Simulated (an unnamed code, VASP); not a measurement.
## Nb (bcc) in two plane-wave programs

One calculation is typed for both programs; each brings its own data sets. How far apart do they land? The cell is taken from a series of runs on this material, whose earlier steps may have relaxed, scaled, displaced or heated it; both programs get it as it stands.

Method: plane waves, with VASP 6.6.1 beside it; r2SCANh with an exact-exchange share of 0.1, in the unnamed code.

### Step 1. Starting point

It takes space group Im-3m (No. 229, cubic). The conventional cell has a = 3.302 Å, b = 3.302 Å, c = 3.302 Å, α = 90.00°, β = 90.00°, γ = 90.00°. Nearest to Nb lie 8 Nb at 2.86 Å.

As a file:

```xyz
1
Lattice="-1.6511 1.6511 1.6511 1.6511 -1.6511 1.6511 1.6511 1.6511 -1.6511" Properties=species:S:1:pos:R:3 pbc="T T T"
Nb    0.0000    0.0000    0.0000
```

### Step 2. VASP: single point, r2SCANh with an exact-exchange share of 0.1

With cell and atoms fixed, the geometry can't cause a difference; cores, projectors, grids and the points listed under the comparison can.

Lines of VASP's logs that name or quote its potential files are left out.

The run reads the wave functions of an earlier VASP run, which isn't shown here.

Contents of INCAR:

```
SYSTEM = Nb
PREC = Accurate
ENCUT = 400
EDIFF = 1E-06
NELM = 100
ISMEAR = -1
SIGMA = 0.05
LREAL = .FALSE.
ALGO = Normal
LHFCALC = .TRUE.
AEXX = 0.1
METAGGA = R2SCAN
LASPH = .TRUE.
NBANDS = 12
PRECFOCK = Fast
LORBIT = 11
LWAVE = .FALSE.
LCHARG = .FALSE.
KPAR = 8
ISIF = 2
```

Contents of POSCAR:

```
Nb
1.0
   -1.6510506025      1.6510506025      1.6510506025
    1.6510506025     -1.6510506025      1.6510506025
    1.6510506025      1.6510506025     -1.6510506025
Nb
1
Direct
    0.0000000000      0.0000000000      0.0000000000
```

Contents of KPOINTS:

```
Automatic mesh
0
Gamma
9 9 9
0 0 0
```

PAW data sets: Nb_sv (PBE family, release 64).

Launch:

```bash
mpirun -np 8 vasp_std
```

Numbers of over 12 decimals in the logs are rounded to 6 here.

Output:

```text
[banner, memory and clock lines left out]
running    8 mpi-ranks, on    1 nodes
 distrk:  each k-point on    1 cores,    8 groups
 distr:  one band on    1 cores,    1 groups

 POSCAR found type information on POSCAR Nb
 POSCAR found :  1 types and       1 ions
|                                                                             |
|           W    W    AA    RRRRR   N    N  II  N    N   GGGG   !!!           |
|           W    W   A  A   R    R  NN   N  II  NN   N  G    G  !!!           |
|           W    W  A    A  R    R  N N  N  II  N N  N  G       !!!           |
|           W WW W  AAAAAA  RRRRR   N  N N  II  N  N N  G  GGG   !            |
|           WW  WW  A    A  R   R   N   NN  II  N   NN  G    G                |
|           W    W  A    A  R    R  N    N  II  N    N   GGGG   !!!           |
|                                                                             |
|     For optimal performance we recommend to set                             |
|       NCORE = 2 up to number-of-cores-per-socket                            |
|     NCORE specifies how many cores store one orbital (NPAR=cpu/NCORE).      |
|     This setting can greatly improve the performance of VASP for DFT.       |
|     The default, NCORE=1 might be grossly inefficient on modern             |
|     multi-core architectures or massively parallel machines. Do your        |
|     Unfortunately you need to use the default for GW and RPA                |
|     calculations (for HF NCORE is supported but not extensively tested      |
|     yet).                                                                   |
|                                                                             |

|                                                                             |
|               ----> ADVICE to this user running VASP <----                  |
|                                                                             |
|     You enforced a specific xc type in the INCAR file but a different       |
|     [... a line on the potential file left out ...]
|     I HOPE YOU KNOW WHAT YOU ARE DOING!                                     |
|                                                                             |

 LDA part: xc-table for (None), standard interpolation
 found WAVECAR, reading the header
 POSCAR, INCAR and KPOINTS ok, starting setup
 FFT: planning ... GRIDC
 FFT: planning ... GRID_SOFT
 FFT: planning ... GRID
 reading WAVECAR
 the WAVECAR file was read successfully
 initial charge from wavefunction
 entering main loop
       N       E                     dE             d eps       ncg     rms          rms(c)
DAV:   1    -0.245366161250E+02   -0.24537E+02   -0.16188E-01  1036   0.566E+00    0.680E-01
DAV:   2    -0.245374894343E+02   -0.87331E-03   -0.13685E-02  1140   0.134E+00    0.324E-01
DAV:   3    -0.245364722251E+02    0.10172E-02   -0.21427E-03  1352   0.583E-01    0.119E-01
DAV:   4    -0.245363233095E+02    0.14892E-03   -0.36687E-04  1376   0.227E-01    0.534E-02
DAV:   5    -0.245363156552E+02    0.76543E-05   -0.51983E-05  1372   0.825E-02    0.342E-02
DAV:   6    -0.245363200589E+02   -0.44037E-05   -0.79840E-06  1136   0.309E-02    0.228E-02
DAV:   7    -0.245363233254E+02   -0.32665E-05   -0.17368E-06   768   0.145E-02    0.152E-02
DAV:   8    -0.245363251200E+02   -0.17946E-05   -0.73286E-07   504   0.105E-02    0.875E-03
DAV:   9    -0.245363260616E+02   -0.94157E-06   -0.31220E-07   484   0.704E-03
   1 F= -.24536326E+02 E0= -.24533375E+02  d E =-.590136E-02
```

Hardware: 8 MPI ranks of Intel Xeon Platinum 8259CL at 2.50GHz (Skylake/Cascade Lake), shared host.

From OUTCAR (step 2):

```text
ion  position               nearest neighbor table
   1  0.000  0.000  0.000-

  LATTYP: Found a body centered cubic cell.
 ALAT       =     3.3021012050

 Subroutine GETGRP returns: Found 48 space group operations
 (whereof 48 operations were pure point group operations)

The static configuration has the point symmetry O_h .

 Found     35 irreducible k-points:

   k-points           NKPTS =     35   k-points in BZ     NKDIM =    729   number of bands    NBANDS=     12

   dimension x,y,z NGX =    20 NGY =   20 NGZ =   20
   dimension x,y,z NGXF=    40 NGYF=   40 NGZF=   40

   ENCUT  =  400.0 eV  29.40 Ry    5.42 a.u.   4.66  4.66  4.66*2*pi/ulx,y,z

   NELECT =      13.0000    total number of electrons

 k-points in reciprocal lattice and weights: Automatic mesh
   0.00000000  0.00000000  0.00000000       0.001
   0.11111111  0.00000000  0.00000000       0.016
   0.22222222  0.00000000  0.00000000       0.016
   0.33333333  0.00000000  0.00000000       0.016
   0.44444444  0.00000000  0.00000000       0.016
   0.11111111  0.11111111  0.00000000       0.033
   0.22222222  0.11111111 -0.00000000       0.066
   0.33333333  0.11111111  0.00000000       0.066
   0.44444444  0.11111111 -0.00000000       0.033
[...]
-0.44444444 -0.44444444  0.33333333       0.011
  -0.44444444  0.44444444  0.44444444       0.008

  exchange ACFDT corr.  =         0.00000000  see jH, gK, PRB 81, 115126

 average (electrostatic) potential at core
       1 -79.1411

 E-fermi :  11.0672

 k-point     1 :       0.0000    0.0000    0.0000
  band No.  band energies     occupation
      1     -46.5262      2.00000
      2     -20.5541      2.00000
      3     -20.5541      2.00000
      4     -20.5540      2.00000
      5       4.3028      2.00000
      6      11.7879      0.00000
      7      11.7879      0.00000
      8      11.7879      0.00000
      9      15.1319      0.00000
     10      15.1319      0.00000
    ...

 k-point     2 :       0.1111    0.0000    0.0000
  band No.  band energies     occupation
      1     -46.4942      2.00000
      2     -20.7454      2.00000
      3     -20.6108      2.00000
      4     -20.5556      2.00000
      5       4.8475      2.00000
      6      11.3859      0.00341
      7      11.6214      0.00003
      8      12.3085      0.00000
      9      14.6776      0.00000
     10      15.1239      0.00000
    ...

 k-point     3 :       0.2222    0.0000    0.0000
  band No.  band energies     occupation
    ...
      3     -20.7519      2.00000
      4     -20.5592      2.00000
      5       6.1431      2.00000
      6      10.3806      2.00000
      7      10.9774      1.71541
      8      13.7988      0.00000
      9      14.4475      0.00000
     10      15.2016      0.00000
     11      26.8777      0.00000
     12      28.5755      0.00000

  Total       -0.1951074     -0.1951074     -0.1951074     -0.0000000     -0.0000000     -0.0000000
  in kB      -17.3637373    -17.3637373    -17.3637373     -0.0000000     -0.0000000     -0.0000000
  external PRESSURE =     -17.3637373 kB  Pullay stress =       0.0000000 kB

  energy-cutoff  :      400.00
  volume of cell :       18.00
      direct lattice vectors                 reciprocal lattice vectors
    -1.651050603  1.651050603  1.651050603     0.000000000  0.302837478  0.302837478
     1.651050603 -1.651050603  1.651050603     0.302837478  0.000000000  0.302837478
     1.651050603  1.651050603 -1.651050603     0.302837478  0.302837478  0.000000000

 POSITION                                       TOTAL-FORCE (eV/Angst)
 -----------------------------------------------------------------------------------
      0.00000      0.00000      0.00000         0.000000     -0.000000      0.000000
 -----------------------------------------------------------------------------------
    total drift:                               -0.000000      0.000000      0.000000

  FREE ENERGIE OF THE ION-ELECTRON SYSTEM (eV)
  ---------------------------------------------------
  free  energy   TOTEN  =       -24.5363260616 eV

  energy  without entropy=      -24.5304246984  energy(sigma->0) =      -24.53337538

 total charge
# of ion       s       p       d       tot
------------------------------------------
    1        2.216   6.005   2.480  10.701

[... 3 further parts left out ...]
```

This run has no spin polarisation. Its electron count is odd, so without a moment it is a metal by construction. The k-mesh is coarse for a metal.

### Step 3. The unnamed code: single point, r2SCANh with an exact-exchange share of 0.1

The unnamed code runs on its PAW soft_1 files.

The same cell, functional, mesh and smearing now go to the unnamed code.

Contents of input.yaml:

```yaml
crystal:
  lattice:
    - [-1.6510506025, 1.6510506025, 1.6510506025]
    - [1.6510506025, -1.6510506025, 1.6510506025]
    - [1.6510506025, 1.6510506025, -1.6510506025]
  atoms:
    - { symbol: Nb, position: [0.0, 0.0, 0.0] }
basis:
  ecutwfc: 500
  xc_grid: 2
hamiltonian:
  xc: r2scanh
  pseudopotentials: { kind: paw, paw: { folder: soft_1 } }
kpoints:
  mp_grid: { grid: [9, 9, 9] }
scf:
  occupations: { method: fermi_dirac, width: 0.05 }
  max_iter: 150
output:
  forces: true
  stress: true
checkpoint:
  write: "../Nb.r2scanh.run"
  compress: false
  write_wavefunctions: false
  write_every: 100000
```

Launch:

```bash
dft run input.yaml --threads 8 --pin off --max-ram 13189MiB --backend cpu --events-out ev --progress --plain --runs-dir out
```

Output:

```text
Warning: output.stress: scf.convergence.dr2_threshold = 1e-7 eV (the SCF's general default) is looser than the 1e-10 eV advised for a printed stress (1e-10 eV for each atom of the cell: 1). What an SCF threshold leaves in a stress goes as its square root, and in the free energy as the threshold itself, and one threshold admits the most on a small cell: [figures from the program's tests cut] Set scf.convergence.dr2_threshold to 1e-10 eV or tighter. The threshold is an SCF's pass mark: one that does not reach it within its budget of iterations ends unconverged, or closes short of it on a stop that the run arms, and scf.convergence.dr2_threshold's page says what that costs each kind of run
Warning: output.stress: scf.exx.energy_threshold = 1e-6 eV is looser than the 1e-8 eV advised for a stress under a hybrid functional (1e-8 eV for each atom of the cell: 1). Every SCF of the exchange loop can meet its threshold on dr2 while the loop round them stops early: no threshold on dr2 bounds what that leaves in the stress. Set scf.exx.energy_threshold to 1e-8 eV or tighter. The threshold is the loop's pass mark: a loop that does not reach it within its budget of cycles ends unconverged, and scf.exx.energy_threshold's page has the law
Engine: dft, x86_64-unknown-linux-gnu
Pseudopotentials: kind: paw
Pseudopotential: Nb, paw, valence charge 13, recommended cutoff 500 eV (meta_gga), soft_1/Nb.paw
Functional definition: r2SCANh
  parameter a = 0.1
  parameter k0 = 0.174
  parameter k1 = 0.065
  parameter a1 = 4.9479
  exchange = (1 - a)*r2scan_x(k0 = k0, k1 = k1, a1 = a1) + a*exact_x
  correlation = r2scan_c
Crystal: 1 atoms, lattice volume = 18.003 Å³
Basis set: ecut = 500 eV, 459 PW (Γ), exchange–correlation on 48×48×48 points (8 copies of the dense FFT grid, shifted against one another)
Bands: 11, of which v1, the nominal top of the filled ones, is band 7 counted from 1 (6 counted from 0)
Symmetry: 48 space group operations
Space group: Im-3m (ITA 229), of the structure as read, at distance tolerance 2.6e-5 Å
k-points: 35 of 729
Non-local potential: Nb, projectors of the file, l = 0: 3, l = 1: 2, l = 2: 2, l = 3: 1
PAW form: soft (Blöchl's): semilocal exchange-correlation on the pseudo side does not see the compensation charge
PAW frozen core: Nb, regenerated for the run's functional, and the local potential with it (the file was generated under x = pbe(κ = 0.804, μ = 0.219515), c = pbe(β = 0.066725))
PAW one-centre angular grid: Nb, 590 points (default); XC on 160 Gauss nodes
Initial density: superposition of atomic densities (chi_scale 0.1, normalization cell)
Initial wavefunctions: pseudopotential atomic-orbital guess
Functional: x = r2scan, c = r2scan; τ floored in thin density (d = 2e-4 eV/Å³), warm-up for x = 0.9 r2scan + 0.1 exact, c = r2scan; τ floored in thin density (d = 2e-4 eV/Å³)
iter 1 solved again at ethr=9.34e-3 eV; its pass at ethr=1.00e-1 eV (dr2=1.21e0 eV) is discarded
SCF iter   1: F=—  HF=-4564.010303 eV  |F-HF|=—  |Δ(HF+E_count)|=         —  Δρ=7.58e-2  dr2=1.21e0  dr2_τ=1.78e-2  ethr=9.34e-3  ⟨swp⟩=2.3  Hψ=1855  notcnv=0
preconditioner: auto → none  [metal: Δε(μ)=0.092 eV  Ē_g=8.269 eV  σ=0.050 eV  W_gap=0.42  n_scr=0 (ndim 8)  ℏωp=19.6 eV  f_vac=0.000  D(μ)=1.02/eV (n_scr^D=12)]
iter 2 solved again at ethr=4.69e-4 eV; its pass at ethr=9.28e-3 eV (dr2=6.10e-2 eV) is discarded
SCF iter   2: F=—  HF=-4563.652853 eV  |F-HF|=—  |Δ(HF+E_count)|=   3.57e-1  Δρ=2.50e-2  dr2=6.32e-2  dr2_τ=3.45e-2  ethr=4.69e-4  ⟨swp⟩=3.0  Hψ=1764  notcnv=0  defer=3
SCF iter   3: F=—  HF=-4563.668524 eV  |F-HF|=—  |Δ(HF+E_count)|=   1.57e-2  Δρ=9.79e-3  dr2=6.56e-3  dr2_τ=7.53e-4  ethr=4.69e-4  ⟨swp⟩=2.8  Hψ=804  notcnv=0  defer=4
SCF iter   4: F=—  HF=-4563.672427 eV  |F-HF|=—  |Δ(HF+E_count)|=   3.90e-3  Δρ=7.87e-4  dr2=6.16e-5  dr2_τ=3.53e-5  ethr=5.05e-5  ⟨swp⟩=2.3  Hψ=779  notcnv=0  defer=5
SCF iter   5: F=—  HF=-4563.672444 eV  |F-HF|=—  |Δ(HF+E_count)|=   1.66e-5  Δρ=8.50e-5  dr2=7.69e-7  dr2_τ=1.90e-7  ethr=4.74e-7  ⟨swp⟩=3.1  Hψ=774  notcnv=0  defer=2
SCF iter   6: F=—  HF=-4563.672444 eV  |F-HF|=—  |Δ(HF+E_count)|=  8.04e-10  Δρ=9.76e-6  dr2=5.56e-9  dr2_τ=3.69e-9  ethr=5.92e-9  ⟨swp⟩=3.0  Hψ=817  notcnv=0
SCF iter   7: F=-4563.672444 eV  HF=-4563.672444 eV  |F-HF|=1.34e-10  |Δ(HF+E_count)|=   2.67e-9  Δρ=2.37e-6  dr2=3.31e-10  dr2_τ=1.41e-10  ethr=4.27e-11  ⟨swp⟩=3.0  Hψ=803  notcnv=0
SCF 1 converged in 7 iterations: F = -4563.672444 eV  dr2 = 3.31e-10
  greatest PAW one-centre occupation: 1.001 electrons in one spin orbital (limit 2), on the Nb atom at site 0 (counted from 0), in its partial waves of l = 0
Initial density: handed on by an earlier stage of this run
Initial wavefunctions: those handed on with the density
Functional: x = 0.9 r2scan + 0.1 exact, c = r2scan; τ floored in thin density (d = 2e-4 eV/Å³)
Frozen-core exchange: fock
iter 1 solved again at ethr=2.46e-5 eV; its pass at ethr=1.00e-1 eV (dr2=3.19e-3 eV) is discarded
SCF iter   1: F=—  HF=-4563.215935 eV  |F-HF|=—  |Δ(HF+E_count)|=         —  Δρ=4.14e-3  dr2=3.94e-3  dr2_τ=1.99e-4  ethr=2.46e-5  ⟨swp⟩=4.2  Hψ=1610  notcnv=0
preconditioner: auto → none  [metal: Δε(μ)=0.070 eV  Ē_g=8.706 eV  σ=0.050 eV  W_gap=0.33  n_scr=0 (ndim 8)  ℏωp=19.6 eV  f_vac=0.000  D(μ)=1.00/eV (n_scr^D=12)]
SCF iter   2: F=—  HF=-4563.215590 eV  |F-HF|=—  |Δ(HF+E_count)|=   3.45e-4  Δρ=1.43e-3  dr2=2.97e-4  dr2_τ=9.92e-5  ethr=2.46e-5  ⟨swp⟩=3.0  Hψ=828  notcnv=0
SCF iter   3: F=—  HF=-4563.215611 eV  |F-HF|=—  |Δ(HF+E_count)|=   2.10e-5  Δρ=5.15e-4  dr2=1.94e-5  dr2_τ=4.47e-6  ethr=2.21e-6  ⟨swp⟩=3.0  Hψ=783  notcnv=0
SCF iter   4: F=—  HF=-4563.215610 eV  |F-HF|=—  |Δ(HF+E_count)|=   1.29e-6  Δρ=1.16e-4  dr2=2.43e-6  dr2_τ=2.52e-7  ethr=1.45e-7  ⟨swp⟩=3.0  Hψ=766  notcnv=0
SCF iter   5: F=-4563.215609 eV  HF=-4563.215609 eV  |F-HF|=2.23e-8  |Δ(HF+E_count)|=   4.63e-7  Δρ=1.68e-5  dr2=5.09e-8  dr2_τ=6.54e-9  ethr=1.82e-8  ⟨swp⟩=3.0  Hψ=840  notcnv=0  defer=1
SCF 2 converged in 5 iterations: F = -4563.215609 eV  dr2 = 5.09e-8
hybrid outer 1: dexx = +1.400e-3 eV, tail = 2.87e-7 eV
Frozen-core exchange: fock
SCF iter   1: F=—  HF=-4563.215608 eV  |F-HF|=—  |Δ(HF+E_count)|=         —  Δρ=1.95e-5  dr2=6.94e-8  dr2_τ=3.40e-9  ethr=1.10e-8  ⟨swp⟩=5.5  Hψ=1140  notcnv=0
preconditioner: auto → none  [metal: Δε(μ)=0.076 eV  Ē_g=8.692 eV  σ=0.050 eV  W_gap=0.33  n_scr=0 (ndim 8)  ℏωp=19.6 eV  f_vac=0.000  D(μ)=0.81/eV (n_scr^D=12)]
SCF iter   2: F=-4563.215608 eV  HF=-4563.215608 eV  |F-HF|=1.26e-9  |Δ(HF+E_count)|=   1.78e-8  Δρ=6.81e-6  dr2=3.75e-9  dr2_τ=2.49e-9  ethr=5.23e-10  ⟨swp⟩=3.0  Hψ=725  notcnv=0
SCF 3 converged in 2 iterations: F = -4563.215608 eV  dr2 = 3.75e-9
  Residual-converged pass: ⟨swp⟩=3.0  Hψ=812  notcnv=0  max |occ|·‖R‖ = 2.4e-6 eV (tolerance 2.4e-6 eV)  dr2=3.84e-9  dr2_τ=2.86e-9  dr2_onsite=2.54e-10  max |Δocc| = 6.4e-12
hybrid outer 2: dexx = +8.175e-9 eV, tail = 1.30e-8 eV, Δε = 3.40e-4 eV (about 8.05e-5 eV left of the loop's levels)
hybrid SCF converged: 2 outer / 7 inner (+7 warm-up), last move |dexx| = 8.18e-9 eV, tail = 1.30e-8 eV
Stability not checked: this state was not tested for a lower state beside it, because the functional holds exact exchange (a hybrid, or Hartree-Fock), whose exchange loop this test does not read (fock_operator; see scf.lower_state_search)
Free energy (F): -4563.215608 eV
Frozen-core exchange: fock
Harris-Foulkes:  -4563.215608 eV  (|F-HF|=1.26e-9)
Internal energy: -4563.208836 eV  (E = F + TS)
E sigma→0 (E₀):  -4563.212222 eV
Entropy (-TS):   -0.006772 eV (-6.772 meV/atom)
Fermi energy:    17.676136 eV
--- Per-component energies (eV) ---
  E_band       = -88.725607
  E_kinetic    = 372.301576
  E_local      = -642.423028  (includes V_loc(G=0)·N_el)
  E_nonlocal   = 94.026711
  E_hartree    = 212.490985
  E_xc         = -145.220710
  E_vxc        = -201.183850  (∫ρ·V_xc dr)
  E_exx        = -16.524869  (= α·E_x^exact, valence–valence)
  E_paw        = -3096.535612  (= ΣΔE_a)
  E_vpaw       = -115.656906  (= ΣTr[D̂ρ^β])
  E_aug_tail   = 0.000023  (compensation charges beyond the density's cutoff)
  E_vtau       = 12.276901  (kinetic-family band-sum trace: ∫τ·v_τ [+ j·A + Jᵃ·Aᵃ] dr)
  E_ewald      = -1340.997736
  E_core_change = -0.326176  (= ΣΔE_core)
  E_smearing   = -0.006772  (= −TS)
  E_closure    = 0.000000  (closes the sum)
  Σ components = -4563.215608   (vs F -4563.215608, Δ=9.09e-13)
--- Forces (eV/Å), atoms counted from 1 ---
  atom   1  Nb     0.00000000    -0.00000000     0.00000000
  max |Σ_I F_I| component: 4.54e-30 eV/Å
--- Stress (GPa, compression-positive) ---
       -1.004062      -0.000000       0.000000
       -0.000000      -1.004062       0.000000
       -0.000000      -0.000000      -1.004062
  P = ⅓ Tr σ = -1.0041 GPa (-10.041 kbar)
--- Band table (eV; the first three rows and the last of 35) ---
  k-point 0: bands = ["-39.9046", "-13.9259", "-13.9259", "-13.9259", "10.9278", "18.4050", "18.4050", "18.4050", "21.7435"]
  k-point 1: bands = ["-39.8724", "-14.1172", "-13.9829", "-13.9275", "11.4721", "17.9845", "18.2252", "18.9199", "21.2881"]
  k-point 2: bands = ["-39.7900", "-14.5838", "-14.1242", "-13.9310", "12.7664", "16.9919", "17.6014", "20.4073", "21.0585"]
  k-point 34: bands = ["-39.4408", "-14.9503", "-14.9137", "-14.9137", "13.6073", "13.6859", "23.1402", "23.1402", "23.8164"]
  guard bands above this table: 2 of the run's 11 bands. The solve was not asked for them (output.publish_guard_bands: true or output.eigenvalues: true publishes all)
```

Elapsed: 6.2 s, on 8 threads of AMD EPYC 7B13 (Zen 3), shared host; peak memory 1.7 GiB.

The run ends at a pressure of -1.00 GPa.

### Step 4. Comparison

Known differences besides the potentials themselves: exact exchange at q = 0 is treated differently, which shows on coarse meshes; VASP keeps PBE cores, the unnamed code makes them for the functional; the cutoff is 500 eV in the unnamed code and 400 eV in VASP; VASP takes a coarser grid for exact exchange (PRECFOCK = Fast). Total energies have different zeros and are not compared.

Both answers:

```csv
quantity,unnamed code,VASP,difference
pressure (GPa),-1.00,-1.74,+0.73
```

### Step 5. Summary of results

```yaml
difference_in_pressure_single_point_r2scanh_with_an_exact_exchange_share_of_0p1: 0.73 GPa
```

The difference in pressure is 0.73 GPa (single point, r2SCANh with an exact-exchange share of 0.1), within the 1 GPa picked in this series as the mark of a large difference. How closely two codes agree says nothing of how well the functional describes the real material.

[Lines on the potential files, build, host, timing and source positions are cut from VASP's logs without a mark.]

[Logs are printed without paths, hosts, clocks, repeated set-up lines and the standing remarks that a program may print on its own settings, such as how far it seeks lower states.]

[Hosts, paths, dates, database ids (printed as entryN), source tags and the programs' standing remarks are cut or masked in the printed files.]

[VASP runs that did not converge can be left out without a line of their own.]
